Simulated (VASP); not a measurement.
# MgTl (P1) in VASP: a series of runs

One crystal, MgTl, is run at these levels: r2SCAN; tasks: single point.

Everything below comes from runs of VASP 6.6.1. Logs are shortened: lines on timing, memory, paths and dates and some standing lists are left out, and cuts for length are marked.

### 1 The crystal as given

The typed cell holds 4 atoms: a = 7.256 Å, b = 3.628 Å, c = 3.628 Å, α = 90.00°, β = 90.00°, γ = 90.00°.

### 2 Single point, r2SCAN

The input, POSCAR:

```
MgTl
1.0
    7.2560000000      0.0000000000      0.0000000000
    0.0000000000      3.6280000000      0.0000000000
    0.0000000000      0.0000000000      3.6280000000
Mg Tl
2 2
Direct
    0.0040281147      0.0009622381     -0.0281708931
    0.4950486494      0.0140857222     -0.0008561191
    0.2508178060      0.4981074972      0.4975964719
    0.7492920342      0.5001028115      0.5058555678
```

The input, INCAR.step1:

```
ALGO = Normal ; EDIFF = 1E-4
ENCUT = 520 ; GGA = PE
ISMEAR = -1 ; LASPH = True
LCHARG = False ; LREAL = False
LWAVE = True ; NBANDS = 23
NELM = 100 ; PREC = Accurate
SIGMA = 0.08
```

The input, INCAR.step2:

```
ALGO = Normal ; EDIFF = 1E-6
ENCUT = 520 ; ISIF = 2
ISMEAR = -1 ; ISTART = 1
LASPH = True ; LCHARG = False
LMIXTAU = True ; LREAL = False
LWAVE = False ; METAGGA = R2SCAN
NBANDS = 23 ; NELM = 100
PREC = Accurate ; SIGMA = 0.08
```

The input, KPOINTS:

```
k-points
0
Gamma
  3 5 5
```

Potentials or basis: VASP PAW PBE potentials, release 64 (Mg, Tl_d).

The run is started by

```sh
$ cat potpaw_PBE.64/Mg/POTCAR potpaw_PBE.64/Tl_d/POTCAR > POTCAR
$ cp INCAR.step1 INCAR
$ mpirun -np 1 vasp_std > vasp.out
$ cp INCAR.step2 INCAR
$ mpirun -np 1 vasp_std > vasp.out
```

OUTCAR:

```text
EDIFF = 1E-6
   ENCUT = 520
   ISIF = 2
   ISMEAR = -1
   ISTART = 1
   LASPH = True
   LREAL = False
   METAGGA = R2SCAN
   NELM = 100
   PREC = Accurate

 ion  position               nearest neighbor table
   1  0.004  0.001  0.972-   3 3.07   3 3.08   4 3.09   4 3.09   3 3.18   3 3.19   4 3.23   4 3.24
                             2 3.56
   2  0.495  0.014  0.999-   3 3.08   3 3.09   4 3.12   4 3.15   3 3.15   3 3.16   4 3.18   4 3.20
                             1 3.56
   3  0.251  0.498  0.498-   1 3.07   2 3.08   1 3.08   2 3.09   2 3.15   2 3.16   1 3.18   1 3.19
                             4 3.62   4 3.64
   4  0.749  0.500  0.506-   1 3.09   1 3.09   2 3.12   2 3.15   2 3.18   2 3.20   1 3.23   1 3.24
                             3 3.62   3 3.64

  LATTYP: Found a simple tetragonal cell.
 ALAT       =     3.6280000000
 C/A-ratio  =     2.0000000000

  Lattice vectors:

 A1 = (   0.0000000000,   3.6280000000,   0.0000000000)
 A2 = (   0.0000000000,   0.0000000000,   3.6280000000)
 A3 = (   7.2560000000,   0.0000000000,   0.0000000000)

Analysis of symmetry for initial positions (statically):
=====================================================================
 Subroutine PRICEL returns:
 Original cell was already a primitive cell.

 Routine SETGRP: Setting up the symmetry group for a
 simple tetragonal supercell.

 Subroutine GETGRP returns: Found  1 space group operations
 (whereof  1 operations were pure point group operations)
 out of a pool of 16 trial point group operations.

The static configuration has the point symmetry C_1 .

Analysis of symmetry for dynamics (positions and initial velocities):
=====================================================================
 Subroutine PRICEL returns:
 Original cell was already a primitive cell.

 Routine SETGRP: Setting up the symmetry group for a
 simple tetragonal supercell.

 Subroutine GETGRP returns: Found  1 space group operations
 (whereof  1 operations were pure point group operations)
 out of a pool of 16 trial point group operations.

The dynamic configuration has the point symmetry C_1 .

 Subroutine INISYM returns: Found  1 space group operations
 (whereof  1 operations are pure point group operations),
 and found     1 'primitive' translations

----------------------------------------------------------------------------------------

                                     Primitive cell

  volume of cell :      95.5063

  direct lattice vectors                    reciprocal lattice vectors
     7.256000000  0.000000000  0.000000000     0.137816979  0.000000000  0.000000000
     0.000000000  3.628000000  0.000000000     0.000000000  0.275633958  0.000000000
     0.000000000  0.000000000  3.628000000     0.000000000  0.000000000  0.275633958

  length of vectors
     7.256000000  3.628000000  3.628000000     0.137816979  0.275633958  0.275633958

  position of ions in fractional coordinates (direct lattice)
     0.004028115  0.000962238  0.971829107
     0.495048649  0.014085722  0.999143881
     0.250817806  0.498107497  0.497596472
     0.749292034  0.500102811  0.505855568

  ion indices of the primitive-cell ions
   primitive index   ion index
                 1           1
                 2           2
                 3           3
                 4           4

----------------------------------------------------------------------------------------

 KPOINTS: k-points

Automatic generation of k-mesh.
 Grid dimensions read from file:
 generate k-points for:    3    5    5

 Generating k-lattice:

  Cartesian coordinates                     Fractional coordinates (reciprocal lattice)
     0.045938993  0.000000000  0.000000000     0.333333333  0.000000000  0.000000000
     0.000000000  0.055126792  0.000000000     0.000000000  0.200000000  0.000000000
     0.000000000  0.000000000  0.055126792     0.000000000  0.000000000  0.200000000

  Length of vectors
     0.045938993  0.055126792  0.055126792

  Shift w.r.t. Gamma in fractional coordinates (k-lattice)
     0.000000000  0.000000000  0.000000000

 Subroutine IBZKPT returns following result:
 ===========================================

 Found     38 irreducible k-points:

 Following reciprocal coordinates:
            Coordinates               Weight
  0.000000  0.000000  0.000000      1.000000
  0.333333  0.000000  0.000000      2.000000
  0.000000  0.200000  0.000000      2.000000
  0.000000  0.000000  0.200000      2.000000
  0.333333  0.200000  0.000000      2.000000
  0.333333  0.000000  0.200000      2.000000
[... 16 lines left out ...]
  0.000000 -0.400000  0.200000      2.000000
  0.000000  0.200000  0.400000      2.000000
 [... further k-points ...]
   k-points           NKPTS =     38   k-points in BZ     NKDIM =     38   number of bands    NBANDS=     23
   number of dos      NEDOS =    301   number of ions     NIONS =      4
   total plane-waves  NPLWV =  42336
   dimension x,y,z NGX =    54 NGY =   28 NGZ =   28
   dimension x,y,z NGXF=   108 NGYF=   56 NGZF=   56
   ions per type =               2   2
   NGX,Y,Z   is equivalent  to a cutoff of  12.37, 12.83, 12.83 a.u.
   NGXF,Y,Z  is equivalent  to a cutoff of  24.74, 25.66, 25.66 a.u.
 SYSTEM =  unknown system
   PREC   = accura    normal or accurate (medium, high low for compatibility)
   ISTART =      1    job   : 0-new  1-cont  2-samecut
   ICHARG =      0    charge: 1-file 2-atom 10-const
   ISPIN  =      1    spin polarized calculation?
   LNONCOLLINEAR =      F non collinear calculations
   LSORBIT =      F    spin-orbit coupling
   LASPH  =      T    aspherical Exc in radial PAW
   ENCUT  =  520.0 eV  38.22 Ry    6.18 a.u.  13.49  6.75  6.75*2*pi/ulx,y,z
   NELM   =    100;   NELMIN=  2; NELMDL=  0     # of ELM steps
   EDIFF  = 0.1E-05   stopping-criterion for ELM
   LREAL  =      F    real-space projection
   EDIFFG = 0.1E-04   stopping-criterion for IOM
   NSW    =      0    number of steps for IOM
   IBRION =     -1    ionic relax: 0-MD 1-quasi-New 2-CG
   NFREE  =      0    steps in history (QN), initial steepest desc. (CG)
   ISIF   =      2    stress and relaxation
   ISYM   =      2    0-nonsym 1-usesym 2-fastsym
   POTIM  = 0.5000    time-step for ionic-motion
   TEBEG  =    0.0;   TEEND  =   0.0 temperature during run
   PSTRESS=    0.0 pullay stress
   NELECT =      30.0000    total number of electrons
   NUPDOWN=      -1.0000    fix difference up-down
   EMIN   =  10.00;   EMAX   =-10.00  energy-range for DOS
   EFERMI =   0.00;   METHOD = LEGACY
   ISMEAR =    -1;   SIGMA  =   0.08  broadening in eV -4-tet -1-fermi 0-gaus
   EFERMI_NEDOS =   21; number of points for ismear=-14 and -15
   IALGO  =     38    algorithm
   IMIX   =      4    mixing-type and parameters
     AMIX     =   0.40;   BMIX     =  1.00
     AMIX_MAG =   1.60;   BMIX_MAG =  1.00
  volume/ion in A,a.u.               =      23.88       161.13
  Fermi-wavevector in a.u.,A,eV,Ry     =   1.112853  2.102988 16.850037  1.238443
  Thomas-Fermi vector in A             =   2.249432
   LORBIT       =      0    0 simple, 1 ext, 2 COOP (PROOUT), +10 PAW based schemes
   METAGGA = R2SCAN    functional components
   LHFCALC =     F    Hartree Fock is set to
   AEXX    =    0.0000 exact exchange contribution
   IVDW    =     0    specifies the selected vdW correction
   LEPSILON=     F    determine dielectric tensor
   LRPA    =     F    only Hartree local field effects (RPA)
 non-spin polarized calculation
  energy-cutoff  :      520.00
  volume of cell :       95.51
 maximum number of plane-waves:      2599
 NGX is ok and might be reduce to    54
   NGX = 27   NGY = 13   NGZ = 13

 number of electron      29.9999998 magnetization

 Free energy of the ion-electron system (eV)
  ---------------------------------------------------
  ext. energy  EPLUGINS =         0.00000000
  ---------------------------------------------------
  free energy    TOTEN  =      -114.72549085 eV

  energy without entropy =     -114.69309291  energy(sigma->0) =     -114.70929188

 E-fermi :   5.7798     XC(G=0): -10.5324

 val. band max:        5.7251638528   @ k =   0.3333   0.2000   0.2000
 cond. band min:       5.8387237266   @ k =   0.3333   0.0000   0.2000
 fundamental gap:      0.1135598738
 Fermi energy:         5.7798084904

 k-point     1 :       0.0000    0.0000    0.0000
  band No.  band energies     occupation
      1      -6.7232      2.00000
      2      -6.7027      2.00000
      3      -6.6565      2.00000
      4      -6.4835      2.00000
      5      -6.4821      2.00000
      6      -6.4472      2.00000
[... 15 lines left out ...]
     22      11.9750      0.00000
     23      12.1079      0.00000

 k-point     2 :       0.3333    0.0000    0.0000
  band No.  band energies     occupation
      1      -6.6952      2.00000
      2      -6.6641      2.00000
      3      -6.6473      2.00000
      4      -6.5084      2.00000
      5      -6.4495      2.00000
      6      -6.4480      2.00000
[... 15 lines left out ...]
     22      11.6947      0.00000
     23      14.0639      0.00000

 k-point     3 :       0.0000    0.2000    0.0000
  band No.  band energies     occupation
      1      -6.7050      2.00000
      2      -6.6087      2.00000
      3      -6.5891      2.00000
      4      -6.5760      2.00000
      5      -6.4751      2.00000
      6      -6.3913      2.00000
[... 15 lines left out ...]
     22      13.3079      0.00000
     23      13.6284      0.00000
[... 495 lines left out ...]
 k-point    23 :       0.0000   -0.4000    0.2000
  band No.  band energies     occupation
      1      -6.6975      2.00000
      2      -6.6242      2.00000
      3      -6.5499      2.00000
      4      -6.5383      2.00000
      5      -6.5014      2.00000
      6      -6.4593      2.00000
[... 15 lines left out ...]
     22      12.3498      0.00000
     23      12.8091      0.00000

 k-point    24 :       0.0000    0.2000    0.4000
  band No.  band energies     occupation
      1      -6.6960      2.00000
      2      -6.6237      2.00000
      3      -6.5537      2.00000
      4      -6.5364      2.00000
      5      -6.5004      2.00000
      6      -6.4595      2.00000
[... 15 lines left out ...]
     22      12.3542      0.00000
     23      12.7569      0.00000

 [... further k-points ...]

------------------------ aborting loop because EDIFF is reached ----------------------------------------

  FORCE on cell =-STRESS in cart. coord.  units (eV):
  Direction    XX          YY          ZZ          XY          YZ          ZX
  --------------------------------------------------------------------------------------
  -------------------------------------------------------------------------------------
  Total       -0.5509678      0.4392471      0.4244492     -0.0131291     -0.0087131     -0.0216760
  in kB       -9.2428293      7.3686450      7.1204005     -0.2202482     -0.1461669     -0.3636288
  external PRESSURE =       1.7487387 kB  Pullay stress =       0.0000000 kB

 VOLUME and BASIS-vectors are now :
 -----------------------------------------------------------------------------
  energy-cutoff  :      520.00
  volume of cell :       95.51
      direct lattice vectors                 reciprocal lattice vectors
     7.256000000  0.000000000  0.000000000     0.137816979  0.000000000  0.000000000
     0.000000000  3.628000000  0.000000000     0.000000000  0.275633958  0.000000000
     0.000000000  0.000000000  3.628000000     0.000000000  0.000000000  0.275633958

 POSITION                                       TOTAL-FORCE (eV/Angst)
 -----------------------------------------------------------------------------------
      0.02923      0.00349      3.52580        -0.040727     -0.021557      0.172459
      3.59207      0.05110      3.62489         0.059929     -0.091616      0.032813
      1.81993      1.80713      1.80528        -0.019200      0.065880     -0.093507
      5.43686      1.81437      1.83524        -0.000003      0.047293     -0.111764
 -----------------------------------------------------------------------------------
    total drift:                               -0.000044      0.000037      0.000016

  FREE ENERGIE OF THE ION-ELECTRON SYSTEM (eV)
  ---------------------------------------------------
  free  energy   TOTEN  =      -114.7254908497 eV

  energy  without entropy=     -114.6930929137  energy(sigma->0) =     -114.70929188
```

It took 1.9 min on 1 thread of Intel Xeon 6975P-C (Granite Rapids), shared host; peak memory 0.25 GiB.

What came out:

```yaml
Free_energy: -114.7255 eV
Pressure: 0.2 GPa
Largest_force: 0.179 eV/Å
Band_gap_on_the_k_mesh: none (metal or under the smearing width)
```

Forces on the atoms (eV/Å):
```
Mg  -0.041 -0.022  0.172
Mg   0.060 -0.092  0.033
Tl  -0.019  0.066 -0.094
Tl   0.000  0.047 -0.112
```

Stress tensor (GPa, compression positive):
```
-0.92 -0.02 -0.04
-0.02  0.74 -0.01
-0.04 -0.01  0.71
```

Caveat: the PAW data sets were made with another functional, which shifts forces and pressure a little. The run has no spin-orbit coupling, so splittings on Tl are missing.

### 3 Single point, r2SCAN

The input, POSCAR:

```
MgTl
1.0
    7.2560000000      0.0000000000      0.0000000000
    0.0000000000      3.6280000000      0.0000000000
    0.0000000000      0.0000000000      3.6280000000
Mg Tl
2 2
Direct
    0.0079284730      0.0017905182     -0.0552690187
    0.4902873484      0.0275953693     -0.0015126792
    0.2516288589      0.4962648842      0.4951237596
    0.7485832415      0.5002403528      0.5116287211
```

The input, INCAR.step1:

```
SYSTEM = MgTl
PREC     = Accurate       ! precision mode
ENCUT    = 520            ! plane-wave cutoff, eV
ISMEAR   = -1             ! smearing method
SIGMA    = 0.08           ! smearing width, eV
LREAL    = .False.        ! projectors in reciprocal space
LASPH    = .True.         ! aspherical terms in the spheres
NELM     = 100            ! most SCF steps
NBANDS   = 23             ! bands
GGA      = PE             ! functional
ALGO     = Normal         ! electronic algorithm
EDIFF    = 1E-4           ! SCF threshold, eV
LWAVE    = .True.         ! write WAVECAR
LCHARG   = .False.        ! write CHGCAR
```

The input, INCAR.step2:

```
SYSTEM = MgTl
PREC     = Accurate       ! precision mode
ENCUT    = 520            ! plane-wave cutoff, eV
EDIFF    = 1E-6           ! SCF threshold, eV
ISMEAR   = -1             ! smearing method
SIGMA    = 0.08           ! smearing width, eV
LREAL    = .False.        ! projectors in reciprocal space
LASPH    = .True.         ! aspherical terms in the spheres
NELM     = 100            ! most SCF steps
ALGO     = Normal         ! electronic algorithm
ISIF     = 2              ! what is computed and relaxed
LWAVE    = .False.        ! write WAVECAR
LCHARG   = .False.        ! write CHGCAR
METAGGA  = R2SCAN         ! meta-GGA
LMIXTAU  = .True.       
NBANDS   = 23             ! bands
ISTART   = 1
```

The input, KPOINTS:

```
regular mesh
0
Gamma
  3 5 5
  0 0 0
```

Potentials or basis: VASP PAW PBE potentials, release 64 (Mg, Tl_d).

The run is started by

```sh
$ cat potpaw_PBE.64/Mg/POTCAR potpaw_PBE.64/Tl_d/POTCAR > POTCAR
$ cp INCAR.step1 INCAR
$ mpirun -np 1 vasp_std > vasp.out
$ cp INCAR.step2 INCAR
$ mpirun -np 1 vasp_std > vasp.out
```

OUTCAR:

```text
SYSTEM = MgTl
   PREC = Accurate
   ENCUT = 520
   EDIFF = 1E-6
   ISMEAR = -1
   LREAL = .False.
   LASPH = .True.
   NELM = 100
   ISIF = 2
   METAGGA = R2SCAN
   ISTART = 1

 ion  position               nearest neighbor table
   1  0.008  0.002  0.945-   3 3.00   3 3.03   4 3.05   4 3.05   3 3.21   3 3.24   4 3.32   4 3.33
                             2 3.51
   2  0.490  0.028  0.998-   3 3.02   3 3.04   4 3.09   4 3.15   3 3.16   3 3.17   4 3.21   4 3.26
                             1 3.51
   3  0.252  0.496  0.495-   1 3.00   2 3.02   1 3.03   2 3.04   2 3.16   2 3.17   1 3.21   1 3.24
                             4 3.61   4 3.65
   4  0.749  0.500  0.512-   1 3.05   1 3.05   2 3.09   2 3.15   2 3.21   2 3.26   1 3.32   1 3.33
                             3 3.61   3 3.65

  LATTYP: Found a simple tetragonal cell.
 ALAT       =     3.6280000000
 C/A-ratio  =     2.0000000000

  Lattice vectors:

 A1 = (   0.0000000000,   3.6280000000,   0.0000000000)
 A2 = (   0.0000000000,   0.0000000000,   3.6280000000)
 A3 = (   7.2560000000,   0.0000000000,   0.0000000000)

Analysis of symmetry for initial positions (statically):
[... 178 lines left out ...]
 E-fermi :   5.7689     XC(G=0): -10.5268

 val. band max:        5.7230548698   @ k =   0.3333   0.2000   0.2000
 cond. band min:       5.7933285294   @ k =   0.3333   0.0000   0.2000
 fundamental gap:      0.0702736596
 Fermi energy:         5.7688879463

 k-point     1 :       0.0000    0.0000    0.0000
  band No.  band energies     occupation
      1      -6.7384      2.00000
      2      -6.7236      2.00000
      3      -6.6606      2.00000
      4      -6.5032      2.00000
      5      -6.4979      2.00000
      6      -6.4579      2.00000
[... 613 lines left out ...]
     22      12.3637      0.00000
     23      12.6753      0.00000

 [... further k-points ...]

------------------------ aborting loop because EDIFF is reached ----------------------------------------

  FORCE on cell =-STRESS in cart. coord.  units (eV):
  Direction    XX          YY          ZZ          XY          YZ          ZX
  --------------------------------------------------------------------------------------
  -------------------------------------------------------------------------------------
  Total       -0.3237200      0.5721842      0.5177271     -0.0498541     -0.0307040     -0.0864495
  in kB       -5.4306057      9.5987477      8.6851958     -0.8363333     -0.5150781     -1.4502449
  external PRESSURE =       4.2844460 kB  Pullay stress =       0.0000000 kB

 VOLUME and BASIS-vectors are now :
 -----------------------------------------------------------------------------
  energy-cutoff  :      520.00
  volume of cell :       95.51
      direct lattice vectors                 reciprocal lattice vectors
     7.256000000  0.000000000  0.000000000     0.137816979  0.000000000  0.000000000
     0.000000000  3.628000000  0.000000000     0.000000000  0.275633958  0.000000000
     0.000000000  0.000000000  3.628000000     0.000000000  0.000000000  0.275633958

 POSITION                                       TOTAL-FORCE (eV/Angst)
 -----------------------------------------------------------------------------------
      0.05753      0.00650      3.42748        -0.077674     -0.043727      0.329316
      3.55752      0.10012      3.62251         0.125292     -0.185956      0.058362
      1.82582      1.80045      1.79631        -0.025658      0.143610     -0.188278
      5.43172      1.81487      1.85619        -0.021960      0.086073     -0.199399
 -----------------------------------------------------------------------------------
    total drift:                               -0.000236     -0.000302     -0.000221

  FREE ENERGIE OF THE ION-ELECTRON SYSTEM (eV)
  ---------------------------------------------------
  free  energy   TOTEN  =      -114.6862404664 eV

  energy  without entropy=     -114.6539787977  energy(sigma->0) =     -114.67010963
```

It took 1.9 min on 1 thread of Intel Xeon 6975P-C (Granite Rapids), shared host; peak memory 0.25 GiB.

What came out:

* Free energy: -114.6862 eV
* Pressure: 0.4 GPa
* Largest force: 0.341 eV/Å
* Band gap on the k mesh: none (metal or under the smearing width)

Forces in eV/Å, atoms in the order of the input:
```
Mg  -0.078 -0.044  0.329
Mg   0.125 -0.186  0.058
Tl  -0.026  0.144 -0.188
Tl  -0.022  0.086 -0.199
```

Levels at points of the mesh, in eV from the Fermi level:
```
           k point  band 13  band 14  band 15  band 16  band 17  band 18
(0.00, 0.00, 0.00)    -5.36     2.39     2.40     2.42     3.87     4.75
```

Caveat: the PAW data sets were made with another functional, which shifts forces and pressure a little. The run has no spin-orbit coupling, so splittings on Tl are missing.

[end of part 1 of 2]
